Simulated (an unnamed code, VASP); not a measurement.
**Cross-check of SnS between VASP and the unnamed code**

One calculation is typed for both programs; each brings its own data sets. How far apart do they land? Of the first pair: The structure shown is the start of the unnamed-code relaxation below; VASP solves that cell, so the two are compared at the walk's first step.

Program: the unnamed code. Level of theory: plane waves, with VASP 6.6.1 beside it; PBE with D3(BJ). Results are calculated unless marked as measured.

**1. Starting point**

Symmetry: Pnma, No. 62, orthorhombic system. The conventional cell has a = 11.260 Å, b = 4.039 Å, c = 4.265 Å, α = 90.00°, β = 90.00°, γ = 90.00°. Nearest to S lie 3 Sn at 2.67 to 2.70 Å. Sn has 3 S at 2.67 to 2.70 Å nearest. Farther neighbours and most contacts between anions are not listed.

**2. The unnamed code: relaxation, PBE with D3(BJ)**

The unnamed code runs on its PAW soft_1 files.

The two programs are compared at the cell with which this relaxation starts, whose forces are those of its first step.

File input.yaml:

```yaml
crystal:
  lattice:
    - [11.2603290067, 0.0, 0.0]
    - [0.0, 4.0388914937, 0.0]
    - [0.0, 0.0, 4.2645759805]
  atoms:
    - { symbol: S, position: [0.8529430636, 0.25, 0.474773675] }
    - { symbol: S, position: [0.6470569364, 0.75, 0.974773675] }
    - { symbol: S, position: [0.3529430636, 0.25, 0.025226325] }
    - { symbol: S, position: [0.1470569364, 0.75, 0.525226325] }
    - { symbol: Sn, position: [0.1182958116, 0.25, 0.1127859255] }
    - { symbol: Sn, position: [0.3817041884, 0.75, 0.6127859255] }
    - { symbol: Sn, position: [0.6182958116, 0.25, 0.3872140745] }
    - { symbol: Sn, position: [0.8817041884, 0.75, 0.8872140745] }
kpoints:
  mp_grid: { grid: [4, 16, 16] }
hamiltonian:
  xc: pbe
  dispersion: d3bj
  pseudopotentials: { kind: paw, paw: { folder: soft_1 } }
scf:
  occupations: { method: gaussian, width: 0.02 }
output:
  forces: true
  stress: true
  eigenvalues: true
relax:
  adjacent_minimum: "off"
  f_tol: 0.001
  max_steps: 60
  cell: { stress_tol: 0.01, fix: [a, b, gamma] }
```

Launch:

```bash
$ dft run input.yaml --threads 8 --pin off --max-ram 16384MiB --backend cpu --events-out ev --progress --plain --runs-dir out
```

Numbers of over 12 decimals in the logs are rounded to 6 here.

Output:

```text
Engine: dft, aarch64-unknown-linux-gnu
Pseudopotentials: kind: paw
Pseudopotential: S, paw, valence charge 6, recommended cutoff 420 eV (normal), soft_1/S.paw
Pseudopotential: Sn, paw, valence charge 14, recommended cutoff 420 eV (normal), soft_1/Sn.paw
Functional definition: PBE
  parameter kappa = 0.804
  parameter beta = 0.066725
  exchange = pbe_x(kappa = kappa, mu = beta*pi^2/3)
  correlation = pbe_c(beta = beta)
Crystal: 8 atoms, lattice volume = 193.950 Å³
Basis set: ecut = 420 eV, 3787 PW (Γ), exchange–correlation on 160×54×60 points (8 copies of the dense FFT grid, shifted against one another)
Bands: 48, of which v1, the nominal top of the filled ones, is band 40 counted from 1 (39 counted from 0)
Symmetry: 8 space group operations
Space group: Pnma (ITA 62), of the structure as read, at distance tolerance 5.8e-5 Å
k-points: 243 of 1024
Non-local potential: S, projectors of the file, l = 0: 2, l = 1: 2, l = 2: 1
Non-local potential: Sn, projectors of the file, l = 0: 2, l = 1: 2, l = 2: 2, l = 3: 1
PAW form: soft (Blöchl's): semilocal exchange-correlation on the pseudo side does not see the compensation charge
PAW one-centre angular grid: S, 110 points (default); XC on 64 Gauss nodes
PAW one-centre angular grid: Sn, 590 points (default); XC on 64 Gauss nodes
Initial density: superposition of atomic densities (chi_scale 0.1, normalization cell, long waves kept (reshape's long-wave potential 0.02 eV rms))
Initial wavefunctions: pseudopotential atomic-orbital guess
Functional: x = pbe(κ = 0.804, μ = 0.219515), c = pbe(β = 0.066725)
SCF iter   1: F=—  HF=-27711.966120 eV  |F-HF|=—  |Δ(HF+E_count)|=         —  Δρ=2.33e-2  dr2=1.26e0  ethr=3.10e-3  ⟨swp⟩=7.4  Hψ=49182  notcnv=0  defer=1
preconditioner: auto → Resta (q_TF=auto, 2.354 Å⁻¹)  ε∞=3.1  [insulator: Δε(μ)=0.805 eV  Ē_g=16.312 eV  σ=0.020 eV  W_gap=1.00  n_scr=48 (ndim 8)  ℏωp=23.8 eV  f_vac=0.000  D(μ)=0.00/eV (n_scr^D=0)  ε∞_Penn≈3.1]
SCF iter   2: F=—  HF=-27711.722723 eV  |F-HF|=—  |Δ(HF+E_count)|=   2.43e-1  Δρ=1.19e-2  dr2=2.49e-1  ethr=1.58e-3  ⟨swp⟩=3.1  Hψ=23576  notcnv=0  defer=729
SCF iter   3: F=—  HF=-27711.715853 eV  |F-HF|=—  |Δ(HF+E_count)|=   6.87e-3  Δρ=3.17e-3  dr2=1.78e-2  ethr=3.11e-4  ⟨swp⟩=3.0  Hψ=21176  notcnv=0  defer=729
SCF iter   4: F=—  HF=-27711.720506 eV  |F-HF|=—  |Δ(HF+E_count)|=   4.65e-3  Δρ=5.01e-4  dr2=6.34e-4  ethr=2.23e-5  ⟨swp⟩=2.0  Hψ=15048  notcnv=0  defer=729
SCF iter   5: F=—  HF=-27711.720837 eV  |F-HF|=—  |Δ(HF+E_count)|=   3.30e-4  Δρ=2.09e-4  dr2=9.06e-5  ethr=7.92e-7  ⟨swp⟩=3.0  Hψ=21447  notcnv=0  defer=729
SCF iter   6: F=—  HF=-27711.720917 eV  |F-HF|=—  |Δ(HF+E_count)|=   8.03e-5  Δρ=5.05e-5  dr2=6.52e-6  ethr=1.13e-7  ⟨swp⟩=2.0  Hψ=16450  notcnv=0  defer=729
SCF iter   7: F=—  HF=-27711.720922 eV  |F-HF|=—  |Δ(HF+E_count)|=   5.38e-6  Δρ=8.44e-6  dr2=1.30e-7  ethr=8.15e-9  ⟨swp⟩=3.0  Hψ=20708  notcnv=0  defer=729
SCF iter   8: F=-27711.720923 eV  HF=-27711.720923 eV  |F-HF|=5.61e-9  |Δ(HF+E_count)|=   2.51e-7  Δρ=3.46e-6  dr2=2.50e-8  ethr=1.25e-10  ⟨swp⟩=13.0  Hψ=60740  notcnv=0
SCF 1 converged in 8 iterations: F = -27711.720923 eV  dr2 = 2.50e-8
  greatest PAW one-centre occupation: 0.992 electrons in one spin orbital (limit 2), on the Sn atom at site 6 (counted from 0), in its partial waves of l = 2
relax step   1: F+E_penalty+E_count = -27711.72092258 eV  Δ(F+E_penalty+E_count) = +0.000e0 eV  max|allowed force component| = 1.112e-1 eV/Å  Δτ_max = 0.0000 Å  P = -1.160 GPa  Ω = 193.950 Å³  fix = [a, b, gamma]  reactions: a -1.476, b -1.205 GPa  (8 SCF iters, dr2 threshold 1.00e-7 eV, accepted)
[...]
relax step   7: F+E_penalty+E_count = -27711.73101503 eV  Δ(F+E_penalty+E_count) = +8.711e-7 eV  max|allowed force component| = 1.008e-3 eV/Å  Δτ_max = 0.0015 Å  P = -0.361 GPa  Ω = 191.466 Å³  energy of the carried Pulay correction = +2.175e-4 eV  fix = [a, b, gamma]  reactions: a -0.543, b -0.540 GPa  (6 SCF iters, dr2 threshold 1.50e-10 eV, accepted)
[...]
relax step   8: F+E_penalty+E_count = -27711.73101768 eV  Δ(F+E_penalty+E_count) = -2.649e-6 eV  max|allowed force component| = 7.167e-5 eV/Å  Δτ_max = 0.0006 Å  P = -0.359 GPa  Ω = 191.453 Å³  energy of the carried Pulay correction = +2.186e-4 eV  fix = [a, b, gamma]  reactions: a -0.537, b -0.540 GPa  (5 SCF iters, dr2 threshold 6.35e-11 eV, accepted)
[...]
relax step   9: F+E_penalty+E_count = -27711.73080449 eV  Δ(F+E_penalty+E_count) = +2.132e-4 eV  max|allowed force component| = 1.037e-4 eV/Å  Δτ_max = 0.0000 Å  P = -0.360 GPa  Ω = 191.453 Å³  fix = [a, b, gamma]  reactions: a -0.536, b -0.541 GPa  stress off target by 1.20e-3 GPa on what of the cell is left free  SCF on the basis re-selected at this cell (its energy is not comparable with the rows above)  (5 SCF iters)
basis re-selected at this cell: Δ(F+E_penalty+E_count) = +2.132e-4 eV, ΔP = -0.000 GPa vs the last step (what re-selecting the basis moved, of the pressure what is left beyond the Pulay correction that the steps carried, after the strain that the cell walked since its last selection, with what the two solves' SCF thresholds leave and, on support functions, any second-order correction that the steps lacked; it is no m [...]
SCF converged after 5 iterations
Free energy (F): -27711.730804 eV
Harris-Foulkes:  -27711.730804 eV  (|F-HF|=1.46e-11)
Internal energy: -27711.730804 eV  (E = F + TS)
E sigma→0 (E₀):  -27711.730804 eV
Fermi energy:    8.860608 eV
--- Per-component energies (eV) ---
  E_band       = -390.403174
  E_kinetic    = 1087.116198
  E_local      = -4893.024453  (includes V_loc(G=0)·N_el)
  E_nonlocal   = 718.842963
  E_hartree    = 2335.979931
  E_xc         = -858.562123
  E_vxc        = -650.343087  (∫ρ·V_xc dr)
  E_paw        = -19906.976570  (= ΣΔE_a)
  E_vpaw       = -1324.955852  (= ΣTr[D̂ρ^β])
  E_aug_tail   = 0.001176  (compensation charges beyond the density's cutoff)
  E_ewald      = -6192.350327
  E_disp       = -2.757599  (pairwise vdW)
  E_smearing   = -0.000000  (= −TS)
  E_closure    = 0.000000  (closes the sum)
  Σ components = -27711.730804   (vs F -27711.730804, Δ=0.00e0)
--- Forces (eV/Å), atoms counted from 1 ---
  atom   1  S      0.00004564     0.00000000    -0.00009368
  atom   2  S     -0.00004564     0.00000000    -0.00009368
  atom   3  S      0.00004564     0.00000000     0.00009368
  atom   4  S     -0.00004564     0.00000000     0.00009368
  atom   5  Sn    -0.00010365     0.00000000     0.00000473
  atom   6  Sn     0.00010365     0.00000000     0.00000473
  atom   7  Sn    -0.00010365     0.00000000    -0.00000473
  atom   8  Sn     0.00010365     0.00000000    -0.00000473
  max |Σ_I F_I| component: 4.34e-19 eV/Å
--- Stress (GPa, compression-positive) ---
       -0.536396       0.000000       0.000000
        0.000000      -0.540947       0.000000
        0.000000       0.000000      -0.001195
  P = ⅓ Tr σ = -0.3595 GPa (-3.595 kbar)
--- Band table (eV; the first three rows and the last of 243) ---
  k-point 0: bands = [... 36 lower, 6.4706, 7.0666, 7.7668, 7.8124, 9.2171, 11.5960, 11.5988, 11.6915, ... 4 higher]
  k-point 1: bands = [... 36 lower, 6.4812, 7.1777, 7.7010, 7.8397, 9.2334, 11.4486, 11.6162, 11.6637, ... 4 higher]
  k-point 2: bands = [... 36 lower, 6.5307, 7.4428, 7.5712, 7.8466, 9.3019, 10.9870, 11.6688, 11.7520, ... 4 higher]
  k-point 242: bands = [... 36 lower, 6.7081, 6.7081, 6.7081, 6.7081, 11.0828, 11.0828, 11.0828, 11.0828, ... 4 higher]
--- Relaxed structure (8 steps of the walk, 7 accepted, 1 SCFs on fresh bases) ---
  F+E_penalty+E_count = -27711.73080449 eV   max|allowed force component| = 1.037e-4 eV/Å   (the final SCF, on the basis selected at the relaxed cell)
  cell:  # Å, volume = 191.4534 Å³
    - [11.2603290067, 0, 0]
    - [0, 4.0388914937, -2.885692067165835e-18]
    - [0, -3.0469382740166516e-18, 4.209687]
  atoms:
    - { symbol: S, position: [0.852003, 0.25, 0.476774] }
    - { symbol: S, position: [0.647997, 0.75, 0.976774] }
    - { symbol: S, position: [0.352003, 0.25, 0.023226] }
    - { symbol: S, position: [0.147997, 0.75, 0.523226] }
    - { symbol: Sn, position: [0.119700, 0.25, 0.104867] }
    - { symbol: Sn, position: [0.380300, 0.75, 0.604867] }
    - { symbol: Sn, position: [0.619700, 0.25, 0.395133] }
    - { symbol: Sn, position: [0.880300, 0.75, 0.895133] }
```

It took 3 min on 8 threads of Arm Neoverse V1, shared host; peak memory 1.8 GiB.

The column dr2 measures how far the density is from self-consistency, as an energy; F and HF (Harris–Foulkes) agree once it is small.

**3. VASP: single point, PBE with D3(BJ), start cell, pair 1**

The same cell, functional, mesh and smearing now go to VASP, with its own data sets.

Lines of VASP's logs that name or quote its potential files are left out.

File INCAR:

```
SYSTEM = SnS
PREC = Accurate
ENCUT = 400
EDIFF = 1E-06
NELM = 120
ISMEAR = 0
SIGMA = 0.02
LREAL = .FALSE.
ALGO = Normal
GGA = PE
IVDW = 12
NBANDS = 49
LORBIT = 11
LWAVE = .FALSE.
LCHARG = .FALSE.
ISIF = 2
LASPH = .TRUE.
GGA_COMPAT = .FALSE.
EFERMI = MIDGAP
KPAR = 2
```

File POSCAR:

```
SnS
1.0
   11.2603290000      0.0000000000      0.0000000000
    0.0000000000      4.0388910000      0.0000000000
    0.0000000000      0.0000000000      4.2645760000
S Sn
4 4
Direct
    0.8529431067      0.2500000619      0.4747735766
    0.6470569377      0.7500001857      0.9747735766
    0.3529430623      0.2500000619      0.0252264234
    0.1470568933      0.7500001857      0.5252264234
    0.1182958331      0.2500000619      0.1127858901
    0.3817042113      0.7500001857      0.6127858901
    0.6182957887      0.2500000619      0.3872141099
    0.8817041669      0.7500001857      0.8872141099
```

File KPOINTS:

```
Automatic mesh
0
Gamma
4 16 16
0 0 0
```

The projector-augmented-wave data sets are S and Sn_d (PBE family, release 64).

Launch:

```bash
$ mpirun -np 2 vasp_std
```

Output:

```text
[banner, memory and clock lines left out]
running    2 mpi-ranks, on    1 nodes
 distrk:  each k-point on    1 cores,    2 groups
 distr:  one band on    1 cores,    1 groups

 POSCAR found type information on POSCAR S Sn
 POSCAR found :  2 types and       8 ions
 LDA part: xc-table for (Slater+PW92), standard interpolation
 POSCAR, INCAR and KPOINTS ok, starting setup
 FFT: planning ... GRIDC
 FFT: planning ... GRID_SOFT
 FFT: planning ... GRID
 WAVECAR not read
 entering main loop
       N       E                     dE             d eps       ncg     rms          rms(c)
DAV:   1     0.823466440800E+03    0.82347E+03   -0.32167E+04 25312   0.188E+03
DAV:   2     0.106178775910E+03   -0.71729E+03   -0.69509E+03 24038   0.553E+02
DAV:   3    -0.273245962729E+02   -0.13350E+03   -0.12748E+03 28601   0.196E+02
DAV:   4    -0.363904247485E+02   -0.90658E+01   -0.89246E+01 28264   0.525E+01
DAV:   5    -0.367439047964E+02   -0.35348E+00   -0.35269E+00 29383   0.107E+01    0.114E+01
DAV:   6    -0.353917220409E+02    0.13522E+01   -0.29254E+00 33153   0.811E+00    0.764E+00
DAV:   7    -0.354103659502E+02   -0.18644E-01   -0.98773E-01 30886   0.337E+00    0.286E+00
DAV:   8    -0.354023409433E+02    0.80250E-02   -0.10599E-01 32228   0.198E+00    0.458E-01
DAV:   9    -0.354021461183E+02    0.19483E-03   -0.14022E-02 30303   0.721E-01    0.155E-01
DAV:  10    -0.354023548745E+02   -0.20876E-03   -0.12126E-03 29832   0.166E-01    0.102E-01
DAV:  11    -0.354024796775E+02   -0.12480E-03   -0.43585E-04 32224   0.114E-01    0.311E-02
DAV:  12    -0.354024596886E+02    0.19989E-04   -0.82664E-05 31238   0.473E-02    0.123E-02
DAV:  13    -0.354024622979E+02   -0.26092E-05   -0.10435E-05 23477   0.139E-02    0.494E-03
DAV:  14    -0.354024623980E+02   -0.10012E-06   -0.75105E-07 17428   0.611E-03
   1 F= -.38123544E+02 E0= -.38123544E+02  d E =-.121731-156
```

(Part 1 of 2 ends here.)

[Lines on the potential files, build, host, timing and source positions are cut from VASP's logs without a mark.]

[Logs are printed without paths, hosts, clocks, repeated set-up lines and the standing remarks that a program may print on its own settings, such as how far it seeks lower states.]

[Hosts, paths, dates, database ids (printed as entryN), source tags and the programs' standing remarks are cut or masked in the printed files.]

[VASP runs that did not converge can be left out without a line of their own.]
